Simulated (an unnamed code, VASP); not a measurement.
# Si2Ni in two plane-wave programs, part 2 of 2

Wanted: the spread between two codes on one cell, functional and k mesh. The cell is taken from a series of runs on this material, whose earlier steps may have relaxed, scaled, displaced or heated it; both programs get it as it stands.

VASP 6.6.1 and the unnamed code.

So far: Set-up; VASP: zone-centre phonons, PBEsol.

### Step 3. The unnamed code: zone-centre phonons, PBEsol

Level of this step: the unnamed code beside VASP: Kohn-Sham DFT, plane waves, PBEsol (unnamed code).

The unnamed code runs on its PAW soft_1 files.

The same cell, functional, mesh and smearing now go to the unnamed code, which takes its cutoff from its data sets.

Input file input.yaml:

```yaml
crystal:
  lattice:
    - [0.0, 2.7486895717, 2.6204652507]
    - [2.7486895717, 0.0, 2.6204652507]
    - [2.7486895717, 2.7486895717, 0.0]
  atoms:
    - { symbol: Si, position: [0.25, 0.25, 0.25] }
    - { symbol: Si, position: [0.75, 0.75, 0.75] }
    - { symbol: Ni, position: [0.0, 0.0, 0.0] }
kpoints:
  mp_grid: { grid: [16, 16, 16] }
hamiltonian:
  xc: pbesol
  pseudopotentials: { kind: paw, paw: { folder: soft_1 }, xc_functional: pbe }
scf:
  occupations: { method: methfessel_paxton, width: 0.2 }
output:
  eigenvalues: true
phonons:
  method: dfpt
```

On the command line:

```
> dft run input.yaml --threads 4 --pin off --max-ram 10240MiB --backend cpu --events-out ev --progress --plain --runs-dir out
```

Numbers of over 12 decimals in the logs are rounded to 6 here.

Log:

```text
zone centre: on kpoints.mp_grid the ground state, and the responses unless they are solved on pairs of k-points, stand on 621 of the mesh's 4096 k-points, reduced under 4 symmetry operations, with k and −k counted as one. Each operation leaves every solved displacement unchanged or reverses it
Engine: dft, x86_64-unknown-linux-gnu
Pseudopotentials: kind: paw
Pseudopotential: Si, paw, valence charge 4, recommended cutoff 420 eV (normal), soft_1/Si.paw
Pseudopotential: Ni, paw, valence charge 18, recommended cutoff 420 eV (normal), soft_1/Ni.paw
Functional definition: PBEsol
  exchange = pbesol_x
  correlation = pbesol_c
Crystal: 3 atoms, lattice volume = 39.597 Å³
Basis set: ecut = 420 eV, 773 PW (Γ), exchange–correlation on 54×54×54 points (8 copies of the dense FFT grid, shifted against one another)
Bands: 17, of which v1, the nominal top of the filled ones, is band 13 counted from 1 (12 counted from 0)
Symmetry: 16 space group operations
k-points: 621 of 4096 (irreducible under 4 space group operations, time reversal used)
Non-local potential: Si, projectors of the file, l = 0: 2, l = 1: 2, l = 2: 1
Non-local potential: Ni, projectors of the file, l = 0: 3, l = 1: 2, l = 2: 3, l = 3: 1
PAW form: soft (Blöchl's): semilocal exchange-correlation on the pseudo side does not see the compensation charge
PAW frozen core: Si, regenerated for the run's functional, and the local potential with it (the file was generated under x = pbe(κ = 0.804, μ = 0.219515), c = pbe(β = 0.066725))
PAW frozen core: Ni, regenerated for the run's functional, and the local potential with it (the file was generated under x = pbe(κ = 0.804, μ = 0.219515), c = pbe(β = 0.066725))
PAW one-centre angular grid: Si, 110 points (default); XC on 64 Gauss nodes
PAW one-centre angular grid: Ni, 590 points (default); XC on 64 Gauss nodes
Initial density: superposition of atomic densities (chi_scale 0.1, normalization cell, long waves kept (reshape's long-wave potential 0.00 eV rms))
Initial wavefunctions: pseudopotential atomic-orbital guess
Functional: x = pbesol(κ = 0.804, μ = 0.123457), c = pbesol(β = 0.046)
SCF iter   1: F=—  HF=-7050.179383 eV  |F-HF|=—  |Δ(HF+E_count)|=         —  Δρ=8.59e-2  dr2=3.86e0  ethr=3.10e-3  ⟨swp⟩=5.3  Hψ=53649  notcnv=0
preconditioner: auto → Kerker (q_TF=auto, 2.544 Å⁻¹)  [metal: Δε(μ)=0.005 eV  Ē_g=8.810 eV  σ=0.200 eV  W_gap=0.02  n_scr=14 (ndim 8)  ℏωp=25.0 eV  f_vac=0.000  D(μ)=0.81/eV (n_scr^D=0)]
SCF iter   2: F=—  HF=-7049.659386 eV  |F-HF|=—  |Δ(HF+E_count)|=   5.20e-1  S|Δr|=    0.00e0  Δρ=3.89e-2  dr2=1.08e0  ethr=3.10e-3  ⟨swp⟩=2.5  Hψ=19426  notcnv=0  defer=12
SCF iter   3: F=—  HF=-7049.349929 eV  |F-HF|=—  |Δ(HF+E_count)|=   3.09e-1  S|Δr|=    0.00e0  Δρ=2.33e-2  dr2=2.34e-1  ethr=3.10e-3  ⟨swp⟩=2.9  Hψ=20330  notcnv=0  defer=12
SCF iter   4: F=—  HF=-7049.314155 eV  |F-HF|=—  |Δ(HF+E_count)|=   3.58e-2  S|Δr|=    0.00e0  Δρ=9.78e-3  dr2=2.81e-2  ethr=8.99e-4  ⟨swp⟩=2.0  Hψ=17547  notcnv=0  defer=10
SCF iter   5: F=—  HF=-7049.313686 eV  |F-HF|=—  |Δ(HF+E_count)|=   4.69e-4  S|Δr|=    0.00e0  Δρ=4.75e-3  dr2=8.14e-3  ethr=1.08e-4  ⟨swp⟩=2.3  Hψ=14751  notcnv=0  defer=8
SCF iter   6: F=—  HF=-7049.313229 eV  |F-HF|=—  |Δ(HF+E_count)|=   4.57e-4  S|Δr|=    0.00e0  Δρ=2.29e-3  dr2=2.03e-3  ethr=3.13e-5  ⟨swp⟩=1.0  Hψ=10549  notcnv=0  defer=8
SCF iter   7: F=—  HF=-7049.313034 eV  |F-HF|=—  |Δ(HF+E_count)|=   1.94e-4  S|Δr|=    0.00e0  Δρ=3.59e-4  dr2=5.49e-5  ethr=7.82e-6  ⟨swp⟩=1.0  Hψ=10592  notcnv=0  defer=8
SCF iter   8: F=—  HF=-7049.313035 eV  |F-HF|=—  |Δ(HF+E_count)|=   1.03e-6  S|Δr|=    0.00e0  Δρ=2.97e-5  dr2=4.12e-7  ethr=2.11e-7  ⟨swp⟩=2.4  Hψ=15676  notcnv=0  defer=8
SCF iter   9: F=—  HF=-7049.313047 eV  |F-HF|=—  |Δ(HF+E_count)|=   1.20e-5  S|Δr|=    0.00e0  Δρ=6.52e-6  dr2=1.28e-8  ethr=1.59e-9  ⟨swp⟩=2.0  Hψ=15853  notcnv=0  defer=8
SCF iter  10: F=—  HF=-7049.313047 eV  |F-HF|=—  |Δ(HF+E_count)|=  7.02e-10  S|Δr|=    0.00e0  Δρ=9.97e-7  dr2=2.30e-10  ethr=4.91e-11  ⟨swp⟩=2.6  Hψ=17412  notcnv=0  defer=8
SCF iter  11: F=—  HF=-7049.313047 eV  |F-HF|=—  |Δ(HF+E_count)|=  1.49e-10  S|Δr|=    0.00e0  Δρ=3.26e-7  dr2=4.15e-11  ethr=1.00e-12  ⟨swp⟩=2.0  Hψ=16152  notcnv=0  defer=8
SCF iter  12: F=-7049.313047 eV  HF=-7049.313047 eV  |F-HF|=3.64e-12  |Δ(HF+E_count)|=  2.73e-12  S|Δr|=    0.00e0  Δρ=6.83e-8  dr2=1.49e-12  ethr=1.00e-12  ⟨swp⟩=5.7  Hψ=46049  notcnv=0
SCF 1 converged in 12 iterations: F = -7049.313047 eV  dr2 = 1.49e-12
  greatest PAW one-centre occupation: 1.000 electrons in one spin orbital (limit 2), on the Ni atom at site 2 (counted from 0), in its partial waves of l = 1
DFPT response loops at Γ: preconditioner auto → Kerker (q_TF=auto, 2.544 Å⁻¹) (partly filled bands, converged f_vac=0.000); β = 1.00, the filter's whole step (`scf.mixing.beta` (0.50) is not read by the response loops under this deck's `scf.mixing.preconditioner`; to damp them name `kerker` or `kerker_dos`, under which they read `scf.mixing.beta`, and type it under 1.00, their step now; both keys bind the ground state too); Broyden in place of MSR1
SCF converged after 12 iterations
Stability not checked: this state was not tested for a lower state beside it, because cold or Methfessel-Paxton smearing, or corrected tetrahedra, fill the levels in a way that the test cannot read (fill_not_monotonic; see scf.lower_state_search)
Free energy (F): -7049.313047 eV
Harris-Foulkes:  -7049.313047 eV  (|F-HF|=3.64e-12)
Internal energy: -7049.312880 eV  (E = F + TS)
E sigma→0 (E₀):  -7049.313006 eV
Entropy (-TS):   -0.000168 eV (-0.056 meV/atom)
Fermi energy:    13.044991 eV
--- Per-component energies (eV) ---
  E_band       = -348.225062
  E_kinetic    = 429.230560
  E_local      = -4208.760831  (includes V_loc(G=0)·N_el)
  E_nonlocal   = -75.396106
  E_hartree    = 2174.044324
  E_xc         = -228.196999
  E_vxc        = -246.638532  (∫ρ·V_xc dr)
  E_paw        = -2614.235964  (= ΣΔE_a)
  E_vpaw       = -594.749890  (= ΣTr[D̂ρ^β])
  E_aug_tail   = 0.001004  (compensation charges beyond the density's cutoff)
  E_ewald      = -2526.259280
  E_core_change = 0.260411  (= ΣΔE_core)
  E_smearing   = -0.000168  (= −TS)
  E_closure    = -0.000000  (closes the sum)
  Σ components = -7049.313047   (vs F -7049.313047, Δ=0.00e0)
--- Band table (eV; the first three rows and the last of 621) ---
  k-point 0: bands = [... 9 lower, 9.6288, 12.7732, 14.3846, 14.9901, 14.9901, 15.1141, 15.1141, 15.6232]
  k-point 1: bands = [... 9 lower, 9.6170, 12.7088, 13.8964, 14.4408, 14.4637, 15.6100, 15.6246, 16.2935]
  k-point 2: bands = [... 9 lower, 9.5865, 12.1748, 13.6280, 13.9015, 13.9459, 15.9032, 15.9525, 16.9182]
  k-point 620: bands = [... 9 lower, 9.4815, 9.4815, 9.7097, 9.9582, 12.4542, 14.2295, 20.8918, 21.2019]
--- Phonons (Γ-DFPT): 4 representative perturbations + reference, on 621 of 4096 k-points (Σ response iterations 12) ---
  k mesh reduced under 4 symmetry operations, with k and −k counted as one. Each operation leaves every solved displacement unchanged or reverses it
  ASR residual: 3.622e-5 → 0.000e0 eV/Å²; symmetrization residual: 8.930e-7 eV/Å²
  ASR residual per site (eV/Å²): 5.89e-6 5.89e-6 3.62e-5
  Γ frequencies (cm⁻¹): 0.00 0.00 0.00 298.67 304.53 304.53 306.08 306.08 363.14
  non-analytic LO–TO correction: not included (Born effective charges unavailable; polar crystals: no LO–TO splitting at Γ)
```

It took 2.7 min on 4 threads of Intel Xeon at 2.50GHz (Skylake/Cascade Lake), shared host; peak memory 1.5 GiB.

### Step 4. Side by side

Known differences besides the potentials themselves: the data sets hold 26 valence electrons in the unnamed code (on its PAW soft_1 files) and 18 in VASP; the cutoff is 420 eV in the unnamed code and 600 eV in VASP; the unnamed code makes its cores anew for this functional, VASP keeps those of its PBE data sets. Total energies have different zeros and are not compared.

The two programs side by side:

```csv
quantity,unnamed code,VASP,difference
optical mode 1 (cm⁻¹),298.7,299.3,-0.20 %
optical mode 2 to 3 (cm⁻¹),304.5,305.3,-0.26 %
optical mode 4 to 5 (cm⁻¹),306.1,305.5,+0.19 %
optical mode 6 (cm⁻¹),363.1,362.7,+0.13 %
```

Modes are paired by rising frequency, not by their patterns, so a pair may set unlike modes beside each other; they are those without the splitting of longitudinal modes.

### Step 5. Summary of results

```json
{"r.m.s. difference of the optical zone-centre modes, each program's sorted by frequency (zone-centre phonons, PBEsol)": "0.65 cm⁻¹"}
```

**Reading.** The r.m.s. difference of the optical zone-centre modes, each program's sorted by frequency is 0.65 cm⁻¹ (zone-centre phonons, PBEsol). The data sets hold unlike numbers of valence electrons (26 in the unnamed code and 18 in VASP), so part of the differences may come from the potentials. How closely two codes agree says nothing of how well the functional describes the real material.

[Lines on the potential files, build, host, timing and source positions are cut from VASP's logs without a mark.]

[Logs are printed without paths, hosts, clocks, repeated set-up lines and the standing remarks that a program may print on its own settings, such as how far it seeks lower states.]

[Hosts, paths, dates, database ids (printed as entryN), source tags and the programs' standing remarks are cut or masked in the printed files.]

[VASP runs that did not converge can be left out without a line of their own.]
